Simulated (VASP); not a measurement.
# IrOs (P-6m2) in VASP: relaxation of cell and atoms with r2SCAN

Aim: the relaxation of cell and atoms of IrOs with r2SCAN.

Everything below comes from runs of VASP 6.6.1. Logs are shortened: lines on timing, memory, paths and dates and some standing lists are left out, and cuts for length are marked.

## 1. The cell of the first run

It takes space group P-6m2 (No. 187, hexagonal). Conventional cell: a = 2.744 Å, b = 2.744 Å, c = 4.361 Å, α = 90.00°, β = 90.00°, γ = 120.00°. Within 3.6 Å of Os (site symmetry -6m2) lie 6 Ir at 2.70 Å and 6 Os at 2.74 Å. Ir (site symmetry -6m2) has 6 Os at 2.70 Å and 6 Ir at 2.74 Å within 3.6 Å.

## 2. Relaxation of cell and atoms, r2SCAN

Contents of POSCAR:

```
IrOs
1.0
    2.7436214815      0.0000000000      0.0000000000
   -1.3718107407      2.3760459013      0.0000000000
    0.0000000000      0.0000000000      4.3608830100
Os Ir
1 1
Direct
    0.3333333300      0.6666666700      0.0000000000
    0.6666666700      0.3333333300      0.5000000000
```

Contents of INCAR.step1:

```
SYSTEM = IrOs
PREC = Accurate
ENCUT = 600
ISMEAR = 0
SIGMA = 0.1
LREAL = .FALSE.
LASPH = .TRUE.
NELM = 60
GGA = PE
ALGO = Normal
EDIFF = 1E-4
LWAVE = .TRUE.
LCHARG = .FALSE.
```

Contents of INCAR.step2:

```
SYSTEM = IrOs
PREC = Accurate
ENCUT = 600
EDIFF = 1E-7
ISMEAR = 0
SIGMA = 0.1
LREAL = .FALSE.
LASPH = .TRUE.
NELM = 60
ALGO = Normal
ISIF = 3
LWAVE = .FALSE.
LCHARG = .FALSE.
METAGGA = R2SCAN
LMIXTAU = .TRUE.
IBRION = 2
NSW = 100
EDIFFG = -0.005
ISTART = 1
```

Contents of KPOINTS:

```
regular mesh
0
G
  18 18 10
  0 0 0
```

Potentials or basis: VASP PAW PBE potentials, release 64 (Os, Ir).

Started as:

```bash
$ cat potpaw_PBE.64/Os/POTCAR potpaw_PBE.64/Ir/POTCAR > POTCAR
$ cp INCAR.step1 INCAR
$ mpirun -np 1 vasp_std > vasp.out
$ cp INCAR.step2 INCAR
$ mpirun -np 1 vasp_std > vasp.out
```

OUTCAR:

```text
SYSTEM = IrOs
   PREC = Accurate
   ENCUT = 600
   EDIFF = 1E-7
   ISMEAR = 0
   LREAL = .FALSE.
   LASPH = .TRUE.
   NELM = 60
   ISIF = 3
   METAGGA = R2SCAN
   IBRION = 2
   NSW = 100
   EDIFFG = -0.005
   ISTART = 1

 ion  position               nearest neighbor table
   1  0.333  0.667  0.000-   2 2.70   2 2.70   2 2.70   2 2.70   2 2.70   2 2.70
   2  0.667  0.333  0.500-   1 2.70   1 2.70   1 2.70   1 2.70   1 2.70   1 2.70

  LATTYP: Found a hexagonal cell.
 ALAT       =     2.7436214815
 C/A-ratio  =     1.5894623363

  Lattice vectors:

 A1 = (   2.7436214815,   0.0000000000,   0.0000000000)
 A2 = (  -1.3718107407,   2.3760459013,   0.0000000000)
 A3 = (   0.0000000000,   0.0000000000,   4.3608830100)

Analysis of symmetry for initial positions (statically):
=====================================================================
 Subroutine PRICEL returns:
 Original cell was already a primitive cell.

 Routine SETGRP: Setting up the symmetry group for a
 hexagonal supercell.

 Subroutine GETGRP returns: Found 12 space group operations
 (whereof 12 operations were pure point group operations)
 out of a pool of 24 trial point group operations.

The static configuration has the point symmetry D_3h.

Analysis of symmetry for dynamics (positions and initial velocities):
=====================================================================
 Subroutine PRICEL returns:
 Original cell was already a primitive cell.

 Routine SETGRP: Setting up the symmetry group for a
 hexagonal supercell.

 Subroutine GETGRP returns: Found 12 space group operations
 (whereof 12 operations were pure point group operations)
 out of a pool of 24 trial point group operations.

The dynamic configuration has the point symmetry D_3h.

 Subroutine INISYM returns: Found 12 space group operations
 (whereof 12 operations are pure point group operations),
 and found     1 'primitive' translations

----------------------------------------------------------------------------------------

                                     Primitive cell

  volume of cell :      28.4285

  direct lattice vectors                    reciprocal lattice vectors
     2.743621481  0.000000000  0.000000000     0.364481765  0.210433645  0.000000000
    -1.371810741  2.376045901  0.000000000     0.000000000  0.420867290  0.000000000
     0.000000000  0.000000000  4.360883010     0.000000000  0.000000000  0.229311357

  length of vectors
     2.743621481  2.743621481  4.360883010     0.420867290  0.420867290  0.229311357
[... 94 lines left out ...]
   EMIN   =  10.00;   EMAX   =-10.00  energy-range for DOS
   EFERMI =   0.00;   METHOD = LEGACY
   ISMEAR =     0;   SIGMA  =   0.10  broadening in eV -4-tet -1-fermi 0-gaus
   EFERMI_NEDOS =   21; number of points for ismear=-14 and -15
   IALGO  =     38    algorithm
   IMIX   =      4    mixing-type and parameters
     AMIX     =   0.40;   BMIX     =  1.00
     AMIX_MAG =   1.60;   BMIX_MAG =  1.00
  volume/ion in A,a.u.               =      14.21        95.92
  Fermi-wavevector in a.u.,A,eV,Ry     =   1.379240  2.606387 25.882420  1.902304
  Thomas-Fermi vector in A             =   2.504228
   LORBIT       =      0    0 simple, 1 ext, 2 COOP (PROOUT), +10 PAW based schemes
   METAGGA = R2SCAN    functional components
   LHFCALC =     F    Hartree Fock is set to
   AEXX    =    0.0000 exact exchange contribution
   IVDW    =     0    specifies the selected vdW correction
   LEPSILON=     F    determine dielectric tensor
   LRPA    =     F    only Hartree local field effects (RPA)
 conjugate gradient relaxation of ions
 non-spin polarized calculation
 Gauss-broadening in eV      SIGMA  =   0.10
  energy-cutoff  :      600.00
  volume of cell :       28.43
 maximum number of plane-waves:       976
 NGX is ok and might be reduce to    24
   NGX = 11   NGY = 11   NGZ = 17

--------------------------------------- Ionic step        1  -------------------------------------------

 number of electron      17.0000000 magnetization

 Free energy of the ion-electron system (eV)
  ---------------------------------------------------
  ext. energy  EPLUGINS =         0.00000000
  ---------------------------------------------------
  free energy    TOTEN  =      -105.30077821 eV

  energy without entropy =     -105.29484934  energy(sigma->0) =     -105.29781378

------------------------ aborting loop because EDIFF is reached ----------------------------------------

  FORCE on cell =-STRESS in cart. coord.  units (eV):
  Direction    XX          YY          ZZ          XY          YZ          ZX
  --------------------------------------------------------------------------------------
  -------------------------------------------------------------------------------------
  Total       -0.2781112     -0.2781112     -0.0880140     -0.0000000     -0.0000000      0.0000000
  in kB      -15.6738491    -15.6738491     -4.9603100     -0.0000000     -0.0000000      0.0000000
  external PRESSURE =     -12.1026694 kB  Pullay stress =       0.0000000 kB
[... 23 lines left out ...]
--------------------------------------- Ionic step        2  -------------------------------------------

 number of electron      17.0000001 magnetization

 E-fermi :  10.0678     XC(G=0): -15.4054

 val. band max:       10.0555471958   @ k =   0.2778   0.1111   0.2000
 cond. band min:      10.0705192702   @ k =   0.2778   0.1111   0.3000
 fundamental gap:      0.0149720744
 Fermi energy:        10.0678068306

 k-point     1 :       0.0000    0.0000    0.0000
  band No.  band energies     occupation
      1      -1.7422      2.00000
      2       1.4805      2.00000
      3       6.0641      2.00000
      4       6.0641      2.00000
      5       6.3284      2.00000
      6       7.2492      2.00000
      7       7.2492      2.00000
      8       7.6453      2.00000
      9       7.6453      2.00000
     10       9.4710      2.00000
     11      10.9947      0.00000
     12      10.9947      0.00000
[... 452 lines left out ...]
--------------------------------------- Ionic step        5  -------------------------------------------

 number of electron      17.0000001 magnetization

 Free energy of the ion-electron system (eV)
  ---------------------------------------------------
  ext. energy  EPLUGINS =         0.00000000
  ---------------------------------------------------
  free energy    TOTEN  =      -105.30126874 eV

  energy without entropy =     -105.29540477  energy(sigma->0) =     -105.29833676

 E-fermi :   9.8626     XC(G=0): -15.3210

 val. band max:        9.8433932734   @ k =   0.2778   0.1111   0.2000
 cond. band min:       9.8668711229   @ k =   0.2778   0.1111   0.3000
 fundamental gap:      0.0234778495
 Fermi energy:         9.8625792852

 k-point     1 :       0.0000    0.0000    0.0000
  band No.  band energies     occupation
      1      -1.8173      2.00000
      2       1.4116      2.00000
      3       5.9306      2.00000
      4       5.9306      2.00000
      5       6.2153      2.00000
      6       7.0963      2.00000
      7       7.0963      2.00000
      8       7.4597      2.00000
      9       7.4597      2.00000
     10       9.3107      2.00000
     11      10.7678      0.00000
     12      10.7678      0.00000
[... 374 lines left out ...]
  FREE ENERGIE OF THE ION-ELECTRON SYSTEM (eV)
  ---------------------------------------------------
  free  energy   TOTEN  =      -105.3012687394 eV

  energy  without entropy=     -105.2954047744  energy(sigma->0) =     -105.29833676

 reached required accuracy - stopping structural energy minimisation
```

OSZICAR.step1:

```text
N       E                     dE             d eps       ncg     rms          rms(c)
DAV:   1     0.139815742196E+03    0.13982E+03   -0.84869E+03  5328   0.150E+03
DAV:   2    -0.124518970253E+02   -0.15227E+03   -0.14026E+03  5464   0.409E+02
DAV:   3    -0.210687386137E+02   -0.86168E+01   -0.79051E+01  6568   0.929E+01
DAV:   4    -0.213129782490E+02   -0.24424E+00   -0.24218E+00  5604   0.165E+01
DAV:   5    -0.213174584279E+02   -0.44802E-02   -0.44739E-02  6552   0.187E+00    0.221E+01
DAV:   6    -0.203316061343E+02    0.98585E+00   -0.16100E+00  5924   0.187E+01    0.100E+01
DAV:   7    -0.203457869516E+02   -0.14181E-01   -0.16854E+00  7976   0.184E+01    0.375E+00
DAV:   8    -0.200440392672E+02    0.30175E+00   -0.82987E-01  7472   0.164E+01    0.996E-01
DAV:   9    -0.200414590851E+02    0.25802E-02   -0.38258E-02  5432   0.240E+00    0.480E-01
DAV:  10    -0.200390478503E+02    0.24112E-02   -0.38569E-03  6244   0.103E+00    0.173E-01
DAV:  11    -0.200388171139E+02    0.23074E-03   -0.22166E-04  3144   0.245E-01    0.720E-02
DAV:  12    -0.200388162270E+02    0.88689E-06   -0.31375E-05  2704   0.781E-02
   1 F= -.20038816E+02 E0= -.20035658E+02  d E =-.631702E-02
```

It took 15 min on 1 thread of Intel Xeon 8259CL, shared host; peak memory 0.28 GiB.

What came out:

```yaml
Free_energy: -105.3013 eV
Relaxed_volume: 14.17 Å³/atom
Relaxed_cell: a = 2.739 Å, b = 2.739 Å, c = 4.363 Å, α = 90.00°, β = 90.00°, γ = 120.00°
Space_group_after_relaxing_to_0.1_Å: P-6m2 (No. 187)
Energy_gained_by_relaxing: 0.2 meV/atom
Ionic_steps: 5
Pressure_after_relaxing: 0.0 GPa
Band_gap_on_the_k_mesh: zero (an odd number of electrons rules out a gap without spin polarisation)
```

The path:
```
step  energy change (eV)  largest force (eV/Å)  pressure (GPa)  volume (Å³)
   1              0.0000                0.0000           -1.21        28.43
   2              0.0052                0.0000            5.22        27.99
   3             -0.0004                0.0000            0.15        28.33
   4             -0.0004                0.0000           -0.11        28.35
   5             -0.0005                0.0000            0.02        28.34
```

Final structure:
```
Os Ir
1.0
     2.73870    0.00000    0.00000
    -1.36935    2.37178    0.00000
     0.00000    0.00000    4.36283
Os Ir
1 1
Cartesian
  0.0000 1.5812 4.3628
  1.3693 0.7906 2.1814
```

Caveat: the PAW data sets were made with another functional, which shifts forces and pressure a little; spin-orbit coupling is left out, which moves the levels of the heavy elements.

The gap in the log of VASP goes by the Fermi energy; the results here count the filled bands.